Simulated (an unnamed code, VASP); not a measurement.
# Cross-check of La2O3 between VASP and the unnamed code, part 2 of 3

Aim: how closely do two programs agree when they are given the same cell, functional and k mesh? The cell is taken from a series of runs on this material, whose earlier steps may have relaxed, scaled, displaced or heated it; both programs get it as it stands.

VASP 6.6.1 and the unnamed code.

So far: Set-up; VASP: zone-centre phonons, LDA.

## (2) VASP: zone-centre phonons, LDA (continued)

Level of this step: LDA; plane waves and PAW (O, La) (VASP).

From OUTCAR (step 2):

```text
ion  position               nearest neighbor table
   1  0.667  0.333  0.343-   4 2.34   5 2.40   5 2.40   5 2.40
   2  0.333  0.667  0.657-   5 2.34   4 2.40   4 2.40   4 2.40
   3  0.000  0.000  0.000-   5 2.69   4 2.69   5 2.69   4 2.69   4 2.69   5 2.69
   4  0.667  0.333  0.760-   1 2.34   2 2.40   2 2.40   2 2.40   3 2.69   3 2.69   3 2.69   5 3.56
                             5 3.56   5 3.56
   5  0.333  0.667  0.240-   2 2.34   1 2.40   1 2.40   1 2.40   3 2.69   3 2.69   3 2.69   4 3.56
                             4 3.56   4 3.56

  LATTYP: Found a hexagonal cell.
 ALAT       =     4.0384308095
 C/A-ratio  =     1.3909402396

 Subroutine GETGRP returns: Found 12 space group operations
 (whereof 12 operations were pure point group operations)

The static configuration has the point symmetry D_3d.

 Found     43 irreducible k-points:

   k-points           NKPTS =     43   k-points in BZ     NKDIM =     43   number of bands    NBANDS=     26

   dimension x,y,z NGX =    32 NGY =   32 NGZ =   48
   dimension x,y,z NGXF=    64 NGYF=   64 NGZF=   96

   ENCUT  =  600.0 eV  44.10 Ry    6.64 a.u.   8.07  8.07 11.22*2*pi/ulx,y,z

   NELECT =      40.0000    total number of electrons

 k-points in reciprocal lattice and weights: Automatic mesh
   0.00000000  0.00000000  0.00000000       0.003
   0.11111111  0.00000000  0.00000000       0.019
   0.22222222  0.00000000  0.00000000       0.019
   0.33333333  0.00000000  0.00000000       0.019
   0.44444444  0.00000000  0.00000000       0.019
   0.11111111  0.11111111  0.00000000       0.019
   0.22222222  0.11111111  0.00000000       0.037
   0.33333333  0.11111111  0.00000000       0.037
   0.44444444  0.11111111  0.00000000       0.019
[...]
0.33333333  0.22222222  0.50000000       0.037
   0.33333333  0.33333333  0.50000000       0.006

 average (electrostatic) potential at core
       1 -67.9937       2 -67.9937       3 -67.3390       4 -94.8259       5 -94.8259

 Eigenvectors and eigenvalues of the dynamical matrix
 ----------------------------------------------------

   1 f  =   13.013661 THz    81.767243 2PiTHz  434.089004 cm-1    53.820153 meV
             X         Y         Z           dx          dy          dz
      2.019215  1.165795  1.929178     0.000000   -0.000000    0.563989
      0.000000  2.331589  3.688038     0.000000    0.000000    0.563989
      0.000000  0.000000  0.000000    -0.000000    0.000000   -0.589136
      2.019215  1.165795  4.269352    -0.000000    0.000000   -0.091520
      0.000000  2.331589  1.347864    -0.000000   -0.000000   -0.091520

   2 f  =   11.284001 THz    70.899471 2PiTHz  376.393767 cm-1    46.666859 meV
             X         Y         Z           dx          dy          dz
      2.019215  1.165795  1.929178     0.000000    0.000000   -0.698564
      0.000000  2.331589  3.688038    -0.000000   -0.000000    0.698564
      0.000000  0.000000  0.000000    -0.000000   -0.000000   -0.000000
      2.019215  1.165795  4.269352    -0.000000    0.000000   -0.109584
      0.000000  2.331589  1.347864    -0.000000   -0.000000    0.109584

   3 f  =   10.840312 THz    68.111688 2PiTHz  361.593881 cm-1    44.831907 meV
             X         Y         Z           dx          dy          dz
      2.019215  1.165795  1.929178     0.653425    0.260447    0.000000
      0.000000  2.331589  3.688038    -0.653425   -0.260447   -0.000000
      0.000000  0.000000  0.000000     0.000000   -0.000000   -0.000000
      2.019215  1.165795  4.269352     0.067003    0.026707   -0.000000
      0.000000  2.331589  1.347864    -0.067003   -0.026707   -0.000000

   4 f  =   10.840312 THz    68.111688 2PiTHz  361.593881 cm-1    44.831907 meV
             X         Y         Z           dx          dy          dz
      2.019215  1.165795  1.929178    -0.260447    0.653425    0.000000
      0.000000  2.331589  3.688038     0.260447   -0.653425   -0.000000
      0.000000  0.000000  0.000000     0.000000   -0.000000    0.000000
      2.019215  1.165795  4.269352    -0.026707    0.067003   -0.000000
      0.000000  2.331589  1.347864     0.026707   -0.067003   -0.000000

   5 f  =   10.447325 THz    65.642477 2PiTHz  348.485242 cm-1    43.206644 meV
             X         Y         Z           dx          dy          dz
      2.019215  1.165795  1.929178    -0.579111   -0.230832   -0.000000
      0.000000  2.331589  3.688038    -0.579111   -0.230832    0.000000
      0.000000  0.000000  0.000000     0.398287    0.158756   -0.000000
      2.019215  1.165795  4.269352     0.129483    0.051611    0.000000
      0.000000  2.331589  1.347864     0.129483    0.051611    0.000000

   6 f  =   10.447325 THz    65.642477 2PiTHz  348.485242 cm-1    43.206644 meV
             X         Y         Z           dx          dy          dz
      2.019215  1.165795  1.929178    -0.230832    0.579111    0.000000
      0.000000  2.331589  3.688038    -0.230832    0.579111   -0.000000
      0.000000  0.000000  0.000000     0.158756   -0.398287    0.000000
      2.019215  1.165795  4.269352     0.051611   -0.129483   -0.000000
      0.000000  2.331589  1.347864     0.051611   -0.129483   -0.000000

   7 f  =    6.189335 THz    38.888738 2PiTHz  206.453988 cm-1    25.597021 meV
             X         Y         Z           dx          dy          dz
      2.019215  1.165795  1.929178     0.000000   -0.000000   -0.109584
      0.000000  2.331589  3.688038    -0.000000    0.000000    0.109584
      0.000000  0.000000  0.000000    -0.000000    0.000000    0.000000
      2.019215  1.165795  4.269352    -0.000000    0.000000    0.698564
      0.000000  2.331589  1.347864     0.000000   -0.000000   -0.698564

   8 f  =    6.025375 THz    37.858547 2PiTHz  200.984873 cm-1    24.918937 meV
             X         Y         Z           dx          dy          dz
      2.019215  1.165795  1.929178    -0.000000    0.000000    0.364280
      0.000000  2.331589  3.688038     0.000000    0.000000    0.364280
      0.000000  0.000000  0.000000     0.000000    0.000000    0.776958
      2.019215  1.165795  4.269352    -0.000000   -0.000000   -0.255867
      0.000000  2.331589  1.347864    -0.000000   -0.000000   -0.255867

   9 f  =    5.205204 THz    32.705261 2PiTHz  173.626914 cm-1    21.526984 meV
             X         Y         Z           dx          dy          dz
      2.019215  1.165795  1.929178    -0.230276   -0.091790    0.000000
      0.000000  2.331589  3.688038    -0.230276   -0.091790    0.000000
      0.000000  0.000000  0.000000    -0.812547   -0.323888    0.000000
      2.019215  1.165795  4.269352     0.219784    0.087608   -0.000000
      0.000000  2.331589  1.347864     0.219784    0.087608   -0.000000

  10 f  =    5.205204 THz    32.705261 2PiTHz  173.626914 cm-1    21.526984 meV
             X         Y         Z           dx          dy          dz
      2.019215  1.165795  1.929178    -0.091790    0.230276    0.000000
      0.000000  2.331589  3.688038    -0.091790    0.230276   -0.000000
      0.000000  0.000000  0.000000    -0.323888    0.812547   -0.000000
      2.019215  1.165795  4.269352     0.087608   -0.219784   -0.000000
      0.000000  2.331589  1.347864     0.087608   -0.219784    0.000000

  11 f  =    3.212187 THz    20.182764 2PiTHz  107.147016 cm-1    13.284531 meV
             X         Y         Z           dx          dy          dz
      2.019215  1.165795  1.929178     0.067004    0.026706    0.000000
      0.000000  2.331589  3.688038    -0.067004   -0.026706   -0.000000
      0.000000  0.000000  0.000000    -0.000000    0.000000    0.000000
      2.019215  1.165795  4.269352    -0.653429   -0.260438   -0.000000
      0.000000  2.331589  1.347864     0.653429    0.260438   -0.000000

  12 f  =    3.212187 THz    20.182764 2PiTHz  107.147016 cm-1    13.284531 meV
             X         Y         Z           dx          dy          dz
      2.019215  1.165795  1.929178     0.026706   -0.067004    0.000000
      0.000000  2.331589  3.688038    -0.026706    0.067004    0.000000
      0.000000  0.000000  0.000000     0.000000    0.000000    0.000000
      2.019215  1.165795  4.269352    -0.260438    0.653429    0.000000
      0.000000  2.331589  1.347864     0.260438   -0.653429    0.000000

  13 f/i=    0.003288 THz     0.020657 2PiTHz    0.109664 cm-1     0.013597 meV
             X         Y         Z           dx          dy          dz
      2.019215  1.165795  1.929178     0.000000   -0.000000    0.221847
      0.000000  2.331589  3.688038     0.000000   -0.000000    0.221847
      0.000000  0.000000  0.000000     0.000000   -0.000000    0.221934
      2.019215  1.165795  4.269352     0.000000   -0.000000    0.652807
      0.000000  2.331589  1.347864     0.000000   -0.000000    0.652807

  14 f/i=    0.028432 THz     0.178646 2PiTHz    0.948403 cm-1     0.117587 meV
             X         Y         Z           dx          dy          dz
      2.019215  1.165795  1.929178     0.030907   -0.221224   -0.000000
      0.000000  2.331589  3.688038     0.030907   -0.221224   -0.000000
      0.000000  0.000000  0.000000     0.031256   -0.223723   -0.000000
      2.019215  1.165795  4.269352     0.090159   -0.645338   -0.000000
      0.000000  2.331589  1.347864     0.090159   -0.645338   -0.000000

  15 f/i=    0.028432 THz     0.178646 2PiTHz    0.948403 cm-1     0.117587 meV
             X         Y         Z           dx          dy          dz
      2.019215  1.165795  1.929178    -0.221224   -0.030907    0.000000
      0.000000  2.331589  3.688038    -0.221224   -0.030907    0.000000
      0.000000  0.000000  0.000000    -0.223723   -0.031256    0.000000
      2.019215  1.165795  4.269352    -0.645338   -0.090159    0.000000
      0.000000  2.331589  1.347864    -0.645338   -0.090159    0.000000

 MACROSCOPIC STATIC DIELECTRIC TENSOR IONIC CONTRIBUTION
 ------------------------------------------------------
          28.181513     0.000000    -0.000000
           0.000000    28.181513    -0.000000
          -0.000000    -0.000000    21.361294
 ------------------------------------------------------

 ELASTIC MODULI CONTR FROM IONIC RELAXATION (kBar)
 Direction    XX          YY          ZZ          XY          YZ          ZX
 --------------------------------------------------------------------------------
 XX        -324.6734    222.6635   -118.2739     -0.0000    169.8487      0.0000
 YY         222.6635   -324.6734   -118.2739     -0.0000   -169.8487     -0.0000
 ZZ        -118.2739   -118.2739   -687.7132     -0.0000     -0.0000     -0.0000
 XY          -0.0000     -0.0000     -0.0000   -273.6684     -0.0000    173.2758
 YZ         169.8487   -169.8487     -0.0000     -0.0000   -107.6709     -0.0000
 ZX           0.0000     -0.0000     -0.0000    173.2758     -0.0000   -111.2473
 --------------------------------------------------------------------------------

 PIEZOELECTRIC TENSOR IONIC CONTR  for field in x, y, z        (C/m^2)
          XX          YY          ZZ          XY          YZ          ZX
  --------------------------------------------------------------------------------
  x     0.00000    -0.00000     0.00000     0.00000    -0.00000    -0.00000
  y    -0.00000     0.00000    -0.00000     0.00000     0.00000    -0.00000
  z     0.00000    -0.00000    -0.00000     0.00000    -0.00000    -0.00000
```

(Part 2 of 3 ends here.)

[Lines on the potential files, build, host, timing and source positions are cut from VASP's logs without a mark.]

[Logs are printed without paths, hosts, clocks, repeated set-up lines and the standing remarks that a program may print on its own settings, such as how far it seeks lower states.]

[Hosts, paths, dates, database ids (printed as entryN), source tags and the programs' standing remarks are cut or masked in the printed files.]

[VASP runs that did not converge can be left out without a line of their own.]
